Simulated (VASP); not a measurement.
# NiTe2 under strain, part 5 of 5

Aim: follow the pressure of NiTe2 through compression, expansion and shear. All runs use r2SCAN. Left out of this account: 1 further run (fields: a reference on another mesh). The start is a cell from a database of measured crystal structures.

VASP 6.6.1; r2SCAN, spin-polarised from a ferromagnetic start (one magnetic atom a cell); plane waves and PAW (Ni, Te).

Still holding for the runs below: The k-mesh is coarse for a metal. Spin-orbit coupling is off here; with elements this heavy it splits and shifts levels by tenths of an eV or more.

So far, pressure (GPa): step 2 (bands, cell as listed) -0.834; step 3 (cell volume +4.0 %) -3.64; step 4 (cell volume +8.0 %) -5.83; step 5 (bands, sheared, principal strains -1.7, -0.3, +2.1 %) -0.831; step 6 (cell volume -4.0 %) 2.69.

The database entry behind the starting cell is an old determination (1938), so it need not match the best structure at ambient conditions.

**7. Bands, volume times 0.92**

The cell is scaled evenly once more. A prediction first. A parabola through the 4 pressures of evenly scaled cells so far, P = -0.83 -78.8 t +181 t² GPa with t = ln(V/V₁) and V₁ the volume at scale 1, gives 7.00 GPa at t = -0.0834.

INCAR reads:

```
SYSTEM = NiTe2
PREC = Accurate
ENCUT = 400
EDIFF = 1E-06
NELM = 100
ISMEAR = -1
SIGMA = 0.05
LREAL = .FALSE.
ALGO = Normal
METAGGA = R2SCAN
LASPH = .TRUE.
NBANDS = 26
ISPIN = 2
MAGMOM = 1 0 0
LMAXMIX = 4
LORBIT = 11
LWAVE = .FALSE.
LCHARG = .FALSE.
KPAR = 4
```

POSCAR reads:

```
NiTe2
1.0
    3.7629461686      0.0000000000      0.0000000000
   -1.8814730843      3.2588069751      0.0000000000
    0.0000000000      0.0000000000      5.1625014896
Ni Te
1 2
Direct
    0.0000000000      0.0000000000      0.0000000000
    0.3333333333      0.6666666667      0.2500000000
    0.6666666667      0.3333333333      0.7500000000
```

KPOINTS reads:

```
Automatic mesh
0
Gamma
9 9 6
0 0 0
```

KPOINTS_OPT reads:

```
Line mode
16
Line-mode
Reciprocal
  0.00000000   0.00000000   0.00000000 GAMMA
  0.50000000   0.00000000   0.00000000 M

  0.50000000   0.00000000   0.00000000 M
  0.33333333   0.33333333   0.00000000 K

  0.33333333   0.33333333   0.00000000 K
  0.00000000   0.00000000   0.00000000 GAMMA

  0.00000000   0.00000000   0.00000000 GAMMA
  0.00000000   0.00000000   0.50000000 A

  0.00000000   0.00000000   0.50000000 A
  0.50000000   0.00000000   0.50000000 L

  0.50000000   0.00000000   0.50000000 L
  0.33333333   0.33333333   0.50000000 H

  0.33333333   0.33333333   0.50000000 H
  0.00000000   0.00000000   0.50000000 A

  0.50000000   0.00000000   0.50000000 L
  0.50000000   0.00000000   0.00000000 M

  0.33333333   0.33333333   0.00000000 K
  0.33333333   0.33333333   0.50000000 H
```

The projector-augmented-wave data sets are Ni and Te (PBE family, release 64).

The run is started by

```
mpirun -np 4 vasp_std
```

Output:

```text
[... set-up lines as in an earlier step ...]
 entering main loop
       N       E                     dE             d eps       ncg     rms          rms(c)
DAV:   1     0.567670298113E+02    0.56767E+02   -0.72342E+03  6504   0.648E+02
DAV:   2    -0.589663855423E+02   -0.11573E+03   -0.10701E+03  7120   0.172E+02
DAV:   3    -0.670180314176E+02   -0.80516E+01   -0.79259E+01  7930   0.502E+01
DAV:   4    -0.671758111340E+02   -0.15778E+00   -0.15763E+00  7776   0.701E+00
DAV:   5    -0.671805888875E+02   -0.47778E-02   -0.47773E-02  8302   0.129E+00    0.148E+01
DAV:   6    -0.675632919908E+02   -0.38270E+00   -0.25298E+01  7804   0.762E+01    0.208E+01
DAV:   7    -0.633887673483E+02    0.41745E+01   -0.48456E+00  8250   0.471E+01    0.614E+00
DAV:   8    -0.635032068239E+02   -0.11444E+00   -0.16860E+00  8254   0.189E+01    0.494E+00
DAV:   9    -0.633531321087E+02    0.15007E+00   -0.48717E-01  8050   0.935E+00    0.118E+00
DAV:  10    -0.633593726601E+02   -0.62406E-02   -0.36134E-02  9850   0.178E+00    0.677E-01
DAV:  11    -0.633602575506E+02   -0.88489E-03   -0.27822E-03  7796   0.273E-01    0.423E-01
DAV:  12    -0.633599499653E+02    0.30759E-03   -0.43285E-04  8234   0.251E-01    0.232E-01
DAV:  13    -0.633596385883E+02    0.31138E-03   -0.60178E-04  7984   0.332E-01    0.845E-02
DAV:  14    -0.633596157219E+02    0.22866E-04   -0.16656E-04  9868   0.123E-01    0.207E-02
DAV:  15    -0.633596189851E+02   -0.32632E-05   -0.17870E-05  9810   0.285E-02    0.176E-02
DAV:  16    -0.633596198538E+02   -0.86872E-06   -0.52335E-07  3886   0.446E-03
   1 F= -.63359620E+02 E0= -.63353055E+02  d E =-.131306E-01  mag=    -0.0002
 Start KPOINTS_OPT (optional k-point list driver)
k-point batch [1-62\144]
       N       E                     dE             ncg
DAV:   1     0.137064239077E+05   -0.89888E+04     6464
DAV:   2     0.651561012363E+04   -0.71908E+04     7170
DAV:   3     0.598958047379E+04   -0.52603E+03     7870
DAV:   4     0.597892880492E+04   -0.10652E+02     7970
DAV:   5     0.597858988821E+04   -0.33892E+00     8406
DAV:   6     0.597857330631E+04   -0.16582E-01     8744
DAV:   7     0.597857285595E+04   -0.45037E-03     8794
DAV:   8     0.597857284471E+04   -0.11239E-04     6180
DAV:   9     0.597857284439E+04   -0.31207E-06     5398
[...]
k-point batch [125-144\144]
       N       E                     dE             ncg
DAV:   1     0.299670744727E+05   -0.95968E+04     2088
DAV:   2     0.276766678192E+05   -0.22904E+04     2376
DAV:   3     0.275242228766E+05   -0.15244E+03     2500
DAV:   4     0.275212230223E+05   -0.29999E+01     2584
DAV:   5     0.275211212699E+05   -0.10175E+00     2736
DAV:   6     0.275211158534E+05   -0.54165E-02     2946
DAV:   7     0.275211157141E+05   -0.13934E-03     2830
DAV:   8     0.275211157090E+05   -0.50746E-05     2220
DAV:   9     0.275211157088E+05   -0.15183E-06     1992
```

The job ended after 11 min (4 MPI ranks of AMD EPYC 7R43, shared host; peak memory 1.2 GiB).

OUTCAR, selected parts (step 7):

```text
   ENCUT  =  400.0 eV  29.40 Ry    5.42 a.u.   6.14  6.14  8.42*2*pi/ulx,y,z

   NELECT =      22.0000    total number of electrons

 E-fermi :   9.1870

 spin component 1
 k-point     1 :       0.0000    0.0000    0.0000
  band No.  band energies     occupation
    ...
      4       4.9660      1.00000
      5       4.9660      1.00000
      6       6.4880      1.00000
      7       6.4880      1.00000
      8       6.9982      1.00000
      9       9.4437      0.00586
     10       9.4437      0.00586
     11      10.1361      0.00000
     12      10.1361      0.00000
     13      11.8818      0.00000
    ...

 k-point     2 :       0.1111    0.0000    0.0000
  band No.  band energies     occupation
    ...
      6       6.3961      1.00000
      7       6.4275      1.00000
      8       6.9318      1.00000
      9       8.2066      1.00000
     10       8.7120      0.99993
     11       9.8616      0.00000
     12      10.7184      0.00000
     13      11.6766      0.00000
     14      14.0567      0.00000
     15      15.2760      0.00000
    ...

  Total        3.1091490      3.1091490      2.3165112      0.0000000      0.0000000      0.0000000
  in kB       78.6874167     78.6874167     58.6270658      0.0000000      0.0000000      0.0000000
  external PRESSURE =      72.0006331 kB  Pullay stress =       0.0000000 kB

 POSITION                                       TOTAL-FORCE (eV/Angst)
 -----------------------------------------------------------------------------------
      0.00000      0.00000      0.00000         0.000000      0.000000      0.000000
     -0.00000      2.17254      1.29063        -0.000000     -0.000000      0.289774
      1.88147      1.08627      3.87188        -0.000000      0.000000     -0.289774
 -----------------------------------------------------------------------------------
    total drift:                               -0.000000     -0.000000     -0.000000

  FREE ENERGIE OF THE ION-ELECTRON SYSTEM (eV)
  ---------------------------------------------------
  free  energy   TOTEN  =       -63.3596198538 eV

  energy  without entropy=      -63.3464892901  energy(sigma->0) =      -63.35305457

 magnetization (x)
# of ion       s       p       d       tot
------------------------------------------
    1        0.000   0.000  -0.000  -0.000
    2       -0.000   0.000   0.000  -0.000
    3       -0.000   0.000   0.000  -0.000
--------------------------------------------------
tot         -0.000   0.000  -0.000  -0.000

[... 4 parts as in an earlier step ...]

[... 17 further parts left out ...]
```

Numbers from this step:

```yaml
scf_cycles: 16
free_energy_toten: -63.3596 eV
energy_at_zero_smearing: -63.3531 eV
fermi_energy: 9.187 eV
pressure: 7.200 GPa
```

Both spin channels agree. Electronic bands along the path, in eV, zero at the Fermi level; # counts the bands kept:

```tsv
point	#6	#7	#8	#9	#10	#11	#12	#13
Γ	-2.19	0.26	0.26	0.95	0.95	2.69	3.99	6.50
0.53 of the way	-2.63	-2.08	-1.70	-0.82	1.37	2.11	4.10	7.02
M	-3.42	-2.55	-2.49	-2.11	-0.14	2.23	3.44	6.34
0.53 of the way	-2.92	-2.55	-2.38	-1.57	-0.33	0.64	3.84	5.27
K	-2.64	-2.50	-1.87	-1.87	-0.47	-0.47	3.21	8.02
0.53 of the way	-2.56	-2.18	-2.05	0.38	0.74	1.66	4.99	5.88
Γ	-2.19	0.26	0.26	0.95	0.95	2.69	3.99	6.50
0.47 of the way	-2.16	-0.10	-0.10	1.40	1.40	1.40	4.32	6.17
A	-1.96	-0.76	-0.38	-0.38	1.82	1.82	5.06	5.58
0.47 of the way	-2.40	-1.28	-0.99	-0.77	0.65	0.76	4.38	5.66
L	-2.53	-2.46	-2.46	-0.50	0.34	1.30	4.84	5.23
0.53 of the way	-2.65	-2.54	-2.22	-2.00	1.70	2.15	5.97	6.71
H	-2.90	-2.58	-2.26	-2.26	2.35	2.35	7.34	7.34
0.53 of the way	-2.43	-1.62	-1.32	-1.13	0.41	1.34	5.61	6.24
A	-1.96	-0.76	-0.38	-0.38	1.82	1.82	5.06	5.58
jump to L	-2.53	-2.46	-2.46	-0.50	0.34	1.30	4.84	5.23
0.53 of the way	-2.80	-2.55	-2.48	-1.60	0.83	1.31	3.67	4.70
M	-3.42	-2.55	-2.49	-2.11	-0.14	2.23	3.44	6.34
jump to K	-2.64	-2.50	-1.87	-1.87	-0.47	-0.47	3.21	8.02
0.53 of the way	-3.13	-2.59	-2.13	-2.13	0.96	0.96	5.03	8.32
H	-2.90	-2.58	-2.26	-2.26	2.35	2.35	7.34	7.34
```

Of the projections kept (Ni, Te), the largest for each band there; the rest of the weight can lie on other orbitals:

```tsv
point	#6	#7	#8	#9	#10	#11	#12	#13
Γ	Ni 0.96	Te 0.83	Te 0.83	Te 0.52	Te 0.52	Te 0.99	Te 0.79	Ni 0.58
M	Te 0.81	Ni 1.00	Ni 0.99	Ni 0.83	Ni 0.70	Te 0.63	Ni 0.60	Te 0.60
K	Ni 0.99	Te 0.76	Ni 0.80	Ni 0.80	Ni 0.74	Ni 0.74	Ni 0.59	Te 0.74
Γ	Ni 0.96	Te 0.83	Te 0.83	Te 0.52	Te 0.52	Te 0.99	Te 0.79	Ni 0.58
A	Te 0.94	Ni 0.54	Te 0.88	Te 0.88	Te 0.55	Te 0.55	Te 0.64	Ni 0.51
L	Ni 0.96	Ni 0.98	Te 0.77	Te 0.86	Ni 0.54	Ni 0.54	Te 0.53	Te 0.95
```

Force by atom:

```tsv
atom	x (eV/Å)	y (eV/Å)	z (eV/Å)	size
Ni1	0.000	0.000	0.000	0.000
Te2	0.000	0.000	0.290	0.290
Te3	0.000	0.000	-0.290	0.290
```

 The pressure is 7.20 GPa. The parabola predicted 7.00 GPa, -0.20 GPa off.

**8. Bands, atoms displaced by up to 0.07 Å**

The atoms are moved off their sites at random, as a crude picture of disorder.

INCAR is that of step 7.

POSCAR reads:

```
NiTe2
1.0
    3.8690000000      0.0000000000      0.0000000000
   -1.9345000000      3.3506522872      0.0000000000
    0.0000000000      0.0000000000      5.3080000000
Ni Te
1 2
Direct
   -0.0120260000     -0.0088920000      0.0045060000
    0.3516450000      0.6814020000      0.2546060000
    0.6543970000      0.3207950000      0.7600280000
```

KPOINTS is that of step 7.

KPOINTS_OPT is that of step 7.

The run is started by

```
mpirun -np 4 vasp_std
```

Output:

```text
[... set-up lines as in an earlier step ...]
 entering main loop
       N       E                     dE             d eps       ncg     rms          rms(c)
DAV:   1     0.543156972388E+02    0.54316E+02   -0.71667E+03 25488   0.635E+02
DAV:   2    -0.593004833590E+02   -0.11362E+03   -0.10497E+03 28204   0.167E+02
DAV:   3    -0.673107235735E+02   -0.80102E+01   -0.78747E+01 31572   0.494E+01
DAV:   4    -0.674708234289E+02   -0.16010E+00   -0.15994E+00 30608   0.698E+00
DAV:   5    -0.674758742192E+02   -0.50508E-02   -0.50503E-02 33068   0.131E+00    0.141E+01
DAV:   6    -0.686340252746E+02   -0.11582E+01   -0.29752E+01 30534   0.813E+01    0.225E+01
DAV:   7    -0.635910781443E+02    0.50429E+01   -0.52941E+00 32380   0.452E+01    0.642E+00
DAV:   8    -0.635607764950E+02    0.30302E-01   -0.21234E+00 32354   0.213E+01    0.485E+00
DAV:   9    -0.634425939967E+02    0.11818E+00   -0.45149E-01 32682   0.827E+00    0.128E+00
DAV:  10    -0.634475214792E+02   -0.49275E-02   -0.39791E-02 38864   0.186E+00    0.623E-01
DAV:  11    -0.634488092464E+02   -0.12878E-02   -0.38033E-03 33876   0.352E-01    0.369E-01
DAV:  12    -0.634486378268E+02    0.17142E-03   -0.28635E-04 31510   0.160E-01    0.207E-01
DAV:  13    -0.634483930603E+02    0.24477E-03   -0.25129E-04 31500   0.229E-01    0.926E-02
DAV:  14    -0.634483479799E+02    0.45080E-04   -0.16600E-04 35758   0.159E-01    0.235E-02
DAV:  15    -0.634483594678E+02   -0.11488E-04   -0.46592E-05 38254   0.516E-02    0.207E-02
DAV:  16    -0.634483646605E+02   -0.51927E-05   -0.12847E-05 26964   0.356E-02    0.161E-02
DAV:  17    -0.634483721676E+02   -0.75072E-05   -0.70550E-05 30058   0.888E-02    0.841E-03
DAV:  18    -0.634483758648E+02   -0.36972E-05   -0.28588E-05 37314   0.481E-02    0.593E-03
DAV:  19    -0.634483771293E+02   -0.12645E-05   -0.30181E-06 21074   0.120E-02    0.531E-03
DAV:  20    -0.634483774024E+02   -0.27304E-06   -0.15813E-06 13498   0.129E-02
   1 F= -.63448377E+02 E0= -.63441341E+02  d E =-.140735E-01  mag=    -0.0004
 Start KPOINTS_OPT (optional k-point list driver)
k-point batch [1-144\144]
       N       E                     dE             ncg
DAV:   1     0.321330847933E+05   -0.40362E+05    15040
DAV:   2     0.155040180930E+05   -0.16629E+05    16822
DAV:   3     0.142968047922E+05   -0.12072E+04    18246
DAV:   4     0.142721346236E+05   -0.24670E+02    18584
DAV:   5     0.142713203162E+05   -0.81431E+00    19744
DAV:   6     0.142712810691E+05   -0.39247E-01    20852
DAV:   7     0.142712799832E+05   -0.10859E-02    20610
DAV:   8     0.142712799607E+05   -0.22515E-04    14780
DAV:   9     0.142712799600E+05   -0.72029E-06    12880
```

It took 28 min on 4 MPI ranks; peak memory 3 GiB; 1.5 h of CPU time.

From OUTCAR (step 8):

```text
   NELECT =      22.0000    total number of electrons

 E-fermi :   7.9503

 spin component 1
 k-point     1 :       0.0000    0.0000    0.0000
  band No.  band energies     occupation
    ...
      5       4.1161      1.00000
      6       5.5248      1.00000
      7       5.5597      1.00000
      8       6.0059      1.00000
      9       7.8920      0.76251
     10       8.3438      0.00038
     11       8.6933      0.00000
     12       8.9671      0.00000
     13      10.2744      0.00000
     14      11.9779      0.00000
    ...

 k-point     2 :       0.1111   -0.0000    0.0000
  band No.  band energies     occupation
    ...
      6       5.4115      1.00000
      7       5.4999      1.00000
      8       5.9372      1.00000
      9       6.8983      1.00000
     10       7.6038      0.99902
     11       8.6173      0.00000
     12       9.2797      0.00000
     13      10.1574      0.00000
     14      12.6623      0.00000
     15      14.1110      0.00000
    ...

  Total        0.0826468     -0.2271685     -0.1063745      0.1925140     -0.3951478     -0.3485126
  in kB        1.9243205     -5.2893184     -2.4767887      4.4824348     -9.2004948     -8.1146552
  external PRESSURE =      -1.9472622 kB  Pullay stress =       0.0000000 kB

 POSITION                                       TOTAL-FORCE (eV/Angst)
 -----------------------------------------------------------------------------------
      1.90517      3.32086      0.02392         0.360556      0.261289      0.061924
      0.04234      2.28314      1.35145        -0.298888     -0.262565     -0.145784
      1.91128      1.07487      4.03423        -0.061668      0.001276      0.083860
 -----------------------------------------------------------------------------------
    total drift:                                0.000391     -0.001868      0.007331

  FREE ENERGIE OF THE ION-ELECTRON SYSTEM (eV)
  ---------------------------------------------------
  free  energy   TOTEN  =       -63.4483774024 eV

  energy  without entropy=      -63.4343038938  energy(sigma->0) =      -63.44134065

[... 6 parts as in an earlier step ...]

[... 17 further parts left out ...]
```

Numbers from this step:

```yaml
scf_cycles: 20
irreducible_k_points: 244
symmetry_operations: 1
free_energy_toten: -63.4484 eV
energy_at_zero_smearing: -63.4413 eV
fermi_energy: 7.950 eV
pressure: -0.1947 GPa
```

Both spin channels agree. Electronic bands along the path, in eV, zero at the Fermi level; # counts the bands kept:

```tsv
point	#6	#7	#8	#9	#10	#11	#12	#13
Γ	-1.94	-0.06	0.39	0.74	1.02	2.32	4.03	5.95
0.47 of the way	-2.27	-1.82	-1.27	-0.41	1.67	1.75	4.33	6.87
M	-3.07	-2.32	-2.26	-1.90	0.16	1.92	3.49	5.96
0.47 of the way	-2.67	-2.31	-2.20	-1.47	-0.03	0.78	3.91	5.05
K	-2.35	-2.25	-1.78	-1.60	-0.41	-0.38	3.38	7.75
0.47 of the way	-2.31	-2.11	-1.92	0.05	0.44	1.28	4.72	6.03
Γ	-1.94	-0.06	0.39	0.74	1.02	2.32	4.03	5.95
0.47 of the way	-1.93	-0.25	-0.03	1.04	1.21	1.35	4.34	5.99
A	-1.82	-0.90	-0.43	-0.32	1.54	1.64	5.00	5.57
0.47 of the way	-2.16	-1.24	-0.87	-0.75	0.48	0.68	4.42	5.79
L	-2.28	-2.26	-2.20	-0.64	0.35	1.05	4.77	5.40
0.47 of the way	-2.38	-2.29	-2.00	-1.69	1.31	1.75	5.54	6.50
H	-2.56	-2.30	-2.03	-2.01	2.02	2.14	7.13	7.19
0.47 of the way	-2.23	-1.63	-1.52	-1.28	0.67	1.29	5.50	6.32
A	-1.82	-0.90	-0.43	-0.32	1.54	1.64	5.00	5.57
jump to L	-2.28	-2.26	-2.20	-0.64	0.35	1.05	4.77	5.40
0.53 of the way	-2.48	-2.31	-2.25	-1.55	0.96	1.18	3.62	4.75
M	-3.07	-2.32	-2.26	-1.90	0.16	1.92	3.49	5.96
jump to K	-2.35	-2.25	-1.78	-1.60	-0.41	-0.38	3.38	7.75
0.53 of the way	-2.73	-2.30	-1.95	-1.87	0.77	0.97	5.02	8.02
H	-2.56	-2.30	-2.03	-2.01	2.02	2.14	7.13	7.19
```

Of the projections kept (Ni, Te), the largest for each band there; the rest of the weight can lie on other orbitals:

```tsv
point	#6	#7	#8	#9	#10	#11	#12	#13
Γ	Ni 0.96	Te 0.83	Te 0.86	Ni 0.51	Te 0.51	Te 0.98	Te 0.75	Ni 0.57
M	Ni 0.53	Ni 1.00	Ni 0.99	Ni 0.87	Ni 0.64	Te 0.63	Ni 0.60	Te 0.63
K	Ni 0.96	Te 0.71	Ni 0.84	Ni 0.79	Ni 0.75	Ni 0.74	Ni 0.60	Te 0.73
Γ	Ni 0.96	Te 0.83	Te 0.86	Ni 0.51	Te 0.51	Te 0.98	Te 0.75	Ni 0.57
A	Te 0.95	Ni 0.60	Te 0.86	Te 0.91	Te 0.53	Te 0.54	Te 0.60	Ni 0.54
L	Ni 0.93	Ni 0.82	Ni 0.89	Te 0.87	Ni 0.54	Ni 0.56	Te 0.53	Te 0.92
```

Force by atom:

```tsv
atom	x (eV/Å)	y (eV/Å)	z (eV/Å)	size
Ni1	0.361	0.261	0.062	0.450
Te2	-0.299	-0.263	-0.146	0.424
Te3	-0.062	0.001	0.084	0.104
```

 The pressure is -0.19 GPa, and the symmetry operations fall from 12 to 1.

**9. The runs together**

```
                                         cell   mesh  pressure (GPa)  gap (eV)  largest moment (μB)
                               cell as listed  9×9×6           -0.83      none                 0.00
                            volume times 1.04  9×9×6           -3.64      none                 0.00
                            volume times 1.08  9×9×6           -5.83      none                 0.13
sheared, principal strains -1.7, -0.3, +2.1 %  9×9×6           -0.83      none                 0.00
                            volume times 0.96  9×9×6            2.69      none                 0.00
                            volume times 0.92  9×9×6            7.20      none                 0.00
              atoms displaced by up to 0.07 Å  9×9×6           -0.19      none                 0.00
```

**10. Results**

| Item | Value |
| --- | --- |
| pressure, cell as listed | -0.834 GPa |
| pressure, volume times 1.04 | -3.64 GPa |
| pressure, volume times 1.08 | -5.83 GPa |
| pressure, sheared, principal strains -1.7, -0.3, +2.1 % | -0.831 GPa |
| pressure, volume times 0.96 | 2.69 GPa |
| pressure, volume times 0.92 | 7.20 GPa |
| pressure, atoms displaced by up to 0.07 Å | -0.195 GPa |
| bulk modulus at the listed volume, shape and positions held | 79.7 GPa |

What this shows: The slope of pressure against ln V at the listed volume gives a bulk modulus of 79.7 GPa at fixed shape and positions, an upper bound since the atoms bear forces. The largest moment goes from 0.00 μB at the smallest volume to 0.13 μB at the largest. The atoms were not relaxed in the changed cells. Spin-orbit coupling is left out, and with elements this heavy it would split and shift bands near the Fermi level. The k-sampling is coarse for a metal, so the Fermi level, moments, pressures and the shape of the cell carry errors. Only the typed magnetic starts were tried, so the magnetic ground state may differ and with it the other results.

[Lines on the potential files, build, host, timing and source positions are cut from VASP's logs without a mark.]

[Logs are printed without paths, hosts, clocks, repeated set-up lines and the standing remarks that a program may print on its own settings, such as how far it seeks lower states.]

[Hosts, paths, dates, database ids (printed as entryN), source tags and the programs' standing remarks are cut or masked in the printed files.]

[A measured line is paired with the nearest computed mode of its activity, which favours agreement.]

[In band tables of VASP the shares of atoms and orbitals are scaled to a sum of 1 inside the atoms' spheres.]
